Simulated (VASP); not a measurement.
# La3Pb (Pm-3m) in VASP: further runs

La3Pb is run at these levels: r2SCAN; tasks: single point, relaxation of cell and atoms.

Program: VASP 6.6.1. These are calculated values, not measurements. Logs are shortened: lines on timing, memory, paths and dates and some standing lists are left out, and cuts for length are marked.

## Step 1: The cell of the first run

Symmetry: Pm-3m, No. 221, cubic system. Conventional cell: a = 5.063 Å, b = 5.063 Å, c = 5.063 Å, α = 90.00°, β = 90.00°, γ = 90.00°. La (site symmetry 4/mmm) has 8 La at 3.58 Å and 4 Pb at 3.58 Å within 4.7 Å. Within 4.7 Å of Pb (site symmetry m-3m) lie 12 La at 3.58 Å.

## Step 2: Single point, r2SCAN

Contents of POSCAR:

```
La3Pb
1.0
    5.0625393853      0.0000000000      0.0000000000
    0.0000000000      5.0625393853      0.0000000000
    0.0000000000      0.0000000000      5.0625393853
La Pb
3 1
Direct
    0.5000000000      0.5000000000      0.0000000000
    0.0000000000      0.5000000000      0.5000000000
    0.5000000000      0.0000000000      0.5000000000
    0.0000000000      0.0000000000      0.0000000000
```

Contents of INCAR.step1:

```
SYSTEM = La3Pb
PREC     = Accurate       ! precision mode
ENCUT    = 520            ! plane-wave cutoff, eV
ISMEAR   = 1              ! smearing method
SIGMA    = 0.05           ! smearing width, eV
LREAL    = .False.        ! projectors in reciprocal space
LASPH    = .True.         ! aspherical terms in the spheres
NELM     = 60             ! most SCF steps
NBANDS   = 32             ! bands
GGA      = PE             ! functional
ALGO     = Normal         ! electronic algorithm
EDIFF    = 1E-4           ! SCF threshold, eV
LWAVE    = .True.         ! write WAVECAR
LCHARG   = .False.        ! write CHGCAR
```

Contents of INCAR.step2:

```
SYSTEM = La3Pb
PREC     = Accurate       ! precision mode
ENCUT    = 520            ! plane-wave cutoff, eV
EDIFF    = 1E-6           ! SCF threshold, eV
ISMEAR   = 1              ! smearing method
SIGMA    = 0.05           ! smearing width, eV
LREAL    = .False.        ! projectors in reciprocal space
LASPH    = .True.         ! aspherical terms in the spheres
NELM     = 60             ! most SCF steps
ALGO     = Normal         ! electronic algorithm
ISIF     = 2              ! what is computed and relaxed
LWAVE    = .False.        ! write WAVECAR
LCHARG   = .True.         ! write CHGCAR
METAGGA  = R2SCAN         ! meta-GGA
LMIXTAU  = .True.       
LELF     = .True.         ! ELF
LVHAR    = .True.       
NBANDS   = 32             ! bands
ISTART   = 1
```

Contents of KPOINTS:

```
regular mesh
0
Gamma
  4 4 4
  0 0 0
```

Potentials or basis: VASP PAW PBE potentials, release 64 (La, Pb_d).

Started as:

```sh
$ cat potpaw_PBE.64/La/POTCAR potpaw_PBE.64/Pb_d/POTCAR > POTCAR
$ cp INCAR.step1 INCAR
$ mpirun -np 1 vasp_std > vasp.out
$ cp INCAR.step2 INCAR
$ mpirun -np 1 vasp_std > vasp.out
```

OUTCAR:

```text
SYSTEM = La3Pb
   PREC = Accurate
   ENCUT = 520
   EDIFF = 1E-6
   ISMEAR = 1
   LREAL = .False.
   LASPH = .True.
   NELM = 60
   ISIF = 2
   METAGGA = R2SCAN
   ISTART = 1

 ion  position               nearest neighbor table
   1  0.500  0.500  0.000-   2 3.58   3 3.58   4 3.58   2 3.58   3 3.58   3 3.58   4 3.58   3 3.58
                             2 3.58   4 3.58   2 3.58   4 3.58
   2  0.000  0.500  0.500-   1 3.58   3 3.58   4 3.58   1 3.58   4 3.58   3 3.58   4 3.58   4 3.58
                             1 3.58   3 3.58   1 3.58   3 3.58
   3  0.500  0.000  0.500-   1 3.58   2 3.58   4 3.58   1 3.58   4 3.58   1 3.58   2 3.58   1 3.58
                             2 3.58   4 3.58   4 3.58   2 3.58
   4  0.000  0.000  0.000-   1 3.58   2 3.58   3 3.58   2 3.58   3 3.58   1 3.58   2 3.58   2 3.58
                             1 3.58   3 3.58   3 3.58   1 3.58

  LATTYP: Found a simple cubic cell.
 ALAT       =     5.0625393853

  Lattice vectors:

 A1 = (   5.0625393853,   0.0000000000,   0.0000000000)
 A2 = (   0.0000000000,   5.0625393853,   0.0000000000)
 A3 = (   0.0000000000,   0.0000000000,   5.0625393853)

Analysis of symmetry for initial positions (statically):
=====================================================================
 Subroutine PRICEL returns:
 Original cell was already a primitive cell.

 Routine SETGRP: Setting up the symmetry group for a
 simple cubic supercell.

 Subroutine GETGRP returns: Found 48 space group operations
 (whereof 48 operations were pure point group operations)
 out of a pool of 48 trial point group operations.

The static configuration has the point symmetry O_h .

Analysis of symmetry for dynamics (positions and initial velocities):
=====================================================================
 Subroutine PRICEL returns:
 Original cell was already a primitive cell.

 Routine SETGRP: Setting up the symmetry group for a
 simple cubic supercell.

 Subroutine GETGRP returns: Found 48 space group operations
 (whereof 48 operations were pure point group operations)
 out of a pool of 48 trial point group operations.

The dynamic configuration has the point symmetry O_h .

 Subroutine INISYM returns: Found 48 space group operations
 (whereof 48 operations are pure point group operations),
 and found     1 'primitive' translations

----------------------------------------------------------------------------------------

                                     Primitive cell

  volume of cell :     129.7494

  direct lattice vectors                    reciprocal lattice vectors
     5.062539385  0.000000000  0.000000000     0.197529327  0.000000000  0.000000000
     0.000000000  5.062539385  0.000000000     0.000000000  0.197529327  0.000000000
     0.000000000  0.000000000  5.062539385     0.000000000  0.000000000  0.197529327

  length of vectors
     5.062539385  5.062539385  5.062539385     0.197529327  0.197529327  0.197529327

  position of ions in fractional coordinates (direct lattice)
     0.500000000  0.500000000  0.000000000
     0.000000000  0.500000000  0.500000000
     0.500000000  0.000000000  0.500000000
     0.000000000  0.000000000  0.000000000

  ion indices of the primitive-cell ions
   primitive index   ion index
                 1           1
                 2           2
                 3           3
                 4           4

----------------------------------------------------------------------------------------

 KPOINTS: regular mesh

Automatic generation of k-mesh.
 Grid dimensions read from file:
 generate k-points for:    4    4    4

 Generating k-lattice:

  Cartesian coordinates                     Fractional coordinates (reciprocal lattice)
     0.049382332  0.000000000  0.000000000     0.250000000  0.000000000  0.000000000
     0.000000000  0.049382332  0.000000000     0.000000000  0.250000000  0.000000000
     0.000000000  0.000000000  0.049382332     0.000000000  0.000000000  0.250000000

  Length of vectors
     0.049382332  0.049382332  0.049382332

  Shift w.r.t. Gamma in fractional coordinates (k-lattice)
     0.000000000  0.000000000  0.000000000

 Subroutine IBZKPT returns following result:
 ===========================================

 Found     10 irreducible k-points:

 Following reciprocal coordinates:
            Coordinates               Weight
  0.000000  0.000000  0.000000      1.000000
  0.250000  0.000000  0.000000      6.000000
  0.500000  0.000000  0.000000      3.000000
  0.250000  0.250000  0.000000     12.000000
  0.500000  0.250000  0.000000     12.000000
  0.500000  0.500000  0.000000      3.000000
  0.250000  0.250000  0.250000      8.000000
  0.500000  0.250000  0.250000     12.000000
  0.500000  0.500000  0.250000      6.000000
  0.500000  0.500000  0.500000      1.000000
   k-points           NKPTS =     10   k-points in BZ     NKDIM =     10   number of bands    NBANDS=     32
   number of dos      NEDOS =    301   number of ions     NIONS =      4
   total plane-waves  NPLWV =  64000
   dimension x,y,z NGX =    40 NGY =   40 NGZ =   40
   dimension x,y,z NGXF=    80 NGYF=   80 NGZF=   80
   ions per type =               3   1
   NGX,Y,Z   is equivalent  to a cutoff of  13.14, 13.14, 13.14 a.u.
   NGXF,Y,Z  is equivalent  to a cutoff of  26.27, 26.27, 26.27 a.u.
 SYSTEM =  La3Pb
   PREC   = accura    normal or accurate (medium, high low for compatibility)
   ISTART =      1    job   : 0-new  1-cont  2-samecut
   ICHARG =      0    charge: 1-file 2-atom 10-const
   ISPIN  =      1    spin polarized calculation?
   LNONCOLLINEAR =      F non collinear calculations
   LSORBIT =      F    spin-orbit coupling
   LASPH  =      T    aspherical Exc in radial PAW
   ENCUT  =  520.0 eV  38.22 Ry    6.18 a.u.   9.41  9.41  9.41*2*pi/ulx,y,z
   NELM   =     60;   NELMIN=  2; NELMDL=  0     # of ELM steps
   EDIFF  = 0.1E-05   stopping-criterion for ELM
   LREAL  =      F    real-space projection
   EDIFFG = 0.1E-04   stopping-criterion for IOM
   NSW    =      0    number of steps for IOM
   IBRION =     -1    ionic relax: 0-MD 1-quasi-New 2-CG
   NFREE  =      0    steps in history (QN), initial steepest desc. (CG)
   ISIF   =      2    stress and relaxation
   ISYM   =      2    0-nonsym 1-usesym 2-fastsym
   POTIM  = 0.5000    time-step for ionic-motion
   TEBEG  =    0.0;   TEEND  =   0.0 temperature during run
   PSTRESS=    0.0 pullay stress
   NELECT =      47.0000    total number of electrons
   NUPDOWN=      -1.0000    fix difference up-down
   EMIN   =  10.00;   EMAX   =-10.00  energy-range for DOS
   EFERMI =   0.00;   METHOD = LEGACY
   ISMEAR =     1;   SIGMA  =   0.05  broadening in eV -4-tet -1-fermi 0-gaus
   EFERMI_NEDOS =   21; number of points for ismear=-14 and -15
   IALGO  =     38    algorithm
   IMIX   =      4    mixing-type and parameters
     AMIX     =   0.40;   BMIX     =  1.00
     AMIX_MAG =   1.60;   BMIX_MAG =  1.00
  volume/ion in A,a.u.               =      32.44       218.90
  Fermi-wavevector in a.u.,A,eV,Ry     =   1.167004  2.205318 18.529754  1.361898
  Thomas-Fermi vector in A             =   2.303510
   LORBIT       =      0    0 simple, 1 ext, 2 COOP (PROOUT), +10 PAW based schemes
   METAGGA = R2SCAN    functional components
   LHFCALC =     F    Hartree Fock is set to
   AEXX    =    0.0000 exact exchange contribution
   IVDW    =     0    specifies the selected vdW correction
   LEPSILON=     F    determine dielectric tensor
   LRPA    =     F    only Hartree local field effects (RPA)
 non-spin polarized calculation
 Methfessel and Paxton  Order N= 1 SIGMA  =   0.05
  energy-cutoff  :      520.00
  volume of cell :      129.75
 maximum number of plane-waves:      3532
 NGX is ok and might be reduce to    40
   NGX = 19   NGY = 19   NGZ = 19

 number of electron      47.0000000 magnetization

 Free energy of the ion-electron system (eV)
  ---------------------------------------------------
  ext. energy  EPLUGINS =         0.00000000
  ---------------------------------------------------
  free energy    TOTEN  =      -147.40095080 eV

  energy without entropy =     -147.39818581  energy(sigma->0) =     -147.40002913

 E-fermi :   8.6732     XC(G=0): -10.7606

 val. band max:        8.6492268837   @ k =   0.0000   0.0000   0.0000
 cond. band min:       8.6738114457   @ k =   0.5000   0.2500   0.2500
 fundamental gap:      0.0245845620
 Fermi energy:         8.6732460679

 k-point     1 :       0.0000    0.0000    0.0000
  band No.  band energies     occupation
      1     -25.4291      2.00000
      2     -25.0794      2.00000
      3     -25.0794      2.00000
      4      -9.2946      2.00000
      5      -9.2946      2.00000
      6      -9.2946      2.00000
[... 24 lines left out ...]
     31      10.8433      0.00000
     32      10.8776      0.00000

 k-point     2 :       0.2500    0.0000    0.0000
  band No.  band energies     occupation
      1     -25.3854      2.00000
      2     -25.1248      2.00000
      3     -25.0786      2.00000
      4      -9.2105      2.00000
      5      -9.2105      2.00000
      6      -9.1447      2.00000
[... 24 lines left out ...]
     31      10.8154      0.00000
     32      10.8918      0.00000

 k-point     3 :       0.5000    0.0000    0.0000
  band No.  band energies     occupation
      1     -25.3141      2.00000
      2     -25.1979      2.00000
      3     -25.0777      2.00000
      4      -9.1054      2.00000
      5      -9.1054      2.00000
      6      -8.8014      2.00000
[... 24 lines left out ...]
     31      10.4353      0.00000
     32      10.4977      0.00000

 k-point     4 :       0.2500    0.2500    0.0000
  band No.  band energies     occupation
      1     -25.3463      2.00000
      2     -25.1380      2.00000
      3     -25.1043      2.00000
      4      -9.2950      2.00000
      5      -9.1130      2.00000
      6      -8.8861      2.00000
[... 24 lines left out ...]
     31      10.8436      0.00000
     32      10.8680      0.00000

 k-point     5 :       0.5000    0.2500    0.0000
  band No.  band energies     occupation
      1     -25.2795      2.00000
      2     -25.1966      2.00000
      3     -25.1123      2.00000
      4      -9.1753      2.00000
      5      -9.0926      2.00000
      6      -8.9796      2.00000
[... 24 lines left out ...]
     31      10.7994      0.00000
     32      10.8103      0.00000

 k-point     6 :       0.5000    0.5000    0.0000
  band No.  band energies     occupation
      1     -25.1964      2.00000
      2     -25.1953      2.00000
      3     -25.1953      2.00000
      4      -9.2677      2.00000
      5      -9.2374      2.00000
      6      -8.7114      2.00000
[... 24 lines left out ...]
     31      10.6458      0.00000
     32      10.6484      0.00000

 k-point     7 :       0.2500    0.2500    0.2500
  band No.  band energies     occupation
      1     -25.3132      2.00000
      2     -25.1370      2.00000
      3     -25.1370      2.00000
      4      -9.4480      2.00000
      5      -8.9479      2.00000
      6      -8.9479      2.00000
[... 24 lines left out ...]
     31      10.6289      0.00000
     32      10.7835      0.00000

 k-point     8 :       0.5000    0.2500    0.2500
  band No.  band energies     occupation
      1     -25.2543      2.00000
      2     -25.1954      2.00000
      3     -25.1361      2.00000
      4      -9.4479      2.00000
      5      -9.1089      2.00000
      6      -9.0175      2.00000
[... 24 lines left out ...]
     31      10.7851      0.00000
     32      10.8348      0.00000

 k-point     9 :       0.5000    0.5000    0.2500
  band No.  band energies     occupation
      1     -25.1948      2.00000
      2     -25.1943      2.00000
      3     -25.1943      2.00000
      4      -9.5766      2.00000
      5      -9.2333      2.00000
      6      -9.0434      2.00000
[... 24 lines left out ...]
     31      10.7553      0.00000
     32      10.7936      0.00000

 k-point    10 :       0.5000    0.5000    0.5000
  band No.  band energies     occupation
      1     -25.1933      2.00000
      2     -25.1933      2.00000
      3     -25.1933      2.00000
      4      -9.7838      2.00000
      5      -9.1974      2.00000
      6      -9.1974      2.00000
[... 24 lines left out ...]
     31      10.4817      0.00000
     32      10.8307      0.00000

------------------------ aborting loop because EDIFF is reached ----------------------------------------

  FORCE on cell =-STRESS in cart. coord.  units (eV):
  Direction    XX          YY          ZZ          XY          YZ          ZX
  --------------------------------------------------------------------------------------
  -------------------------------------------------------------------------------------
  Total        0.0535248      0.0535248      0.0535248      0.0000000     -0.0000000      0.0000000
  in kB        0.6609375      0.6609375      0.6609375      0.0000000     -0.0000000      0.0000000
  external PRESSURE =       0.6609375 kB  Pullay stress =       0.0000000 kB

 VOLUME and BASIS-vectors are now :
 -----------------------------------------------------------------------------
  energy-cutoff  :      520.00
  volume of cell :      129.75
      direct lattice vectors                 reciprocal lattice vectors
     5.062539385  0.000000000  0.000000000     0.197529327  0.000000000  0.000000000
     0.000000000  5.062539385  0.000000000     0.000000000  0.197529327  0.000000000
     0.000000000  0.000000000  5.062539385     0.000000000  0.000000000  0.197529327

 POSITION                                       TOTAL-FORCE (eV/Angst)
 -----------------------------------------------------------------------------------
      2.53127      2.53127      0.00000         0.000000      0.000000      0.000000
      0.00000      2.53127      2.53127         0.000000      0.000000      0.000000
      2.53127      0.00000      2.53127         0.000000      0.000000      0.000000
      0.00000      0.00000      0.00000         0.000000      0.000000      0.000000
 -----------------------------------------------------------------------------------
    total drift:                                0.000000      0.000000     -0.000000

  FREE ENERGIE OF THE ION-ELECTRON SYSTEM (eV)
  ---------------------------------------------------
  free  energy   TOTEN  =      -147.4009507986 eV

  energy  without entropy=     -147.3981858065  energy(sigma->0) =     -147.40002913
```

Run time: 2.9 min. Hardware: 1 thread of Intel Xeon Platinum 8488C (Sapphire Rapids), shared host; peak memory 0.28 GiB.

Results:

* Free energy: -147.4010 eV
* Pressure: 0.1 GPa
* Band gap on the k mesh: zero (an odd number of electrons rules out a gap without spin polarisation)

Levels at points of the mesh, in eV from the Fermi level:
| k point | band 21 | band 22 | band 23 | band 24 | band 25 | band 26 | band 27 | band 28 |
| --- | --- | --- | --- | --- | --- | --- | --- | --- |
| (0.00, 0.00, 0.00) | -0.96 | -0.95 | -0.95 | -0.95 | -0.02 | -0.02 | -0.02 | 1.71 |
| (0.50, 0.00, 0.00) | -1.49 | -1.36 | -0.62 | 0.58 | 1.12 | 1.29 | 1.32 | 1.32 |
| (0.50, 0.50, 0.00) | -2.10 | -0.05 | -0.05 | 0.22 | 0.62 | 1.15 | 1.15 | 1.59 |
| (0.50, 0.50, 0.50) | -1.13 | -0.69 | -0.69 | -0.69 | 1.48 | 1.49 | 1.49 | 1.49 |

Caveat: the PAW data sets were made with another functional, which shifts forces and pressure a little; spin-orbit coupling is left out, which moves the levels of the heavy elements.

(Part 1 of 2 ends here.)

The gap in the log of VASP goes by the Fermi energy; the results here count the filled bands.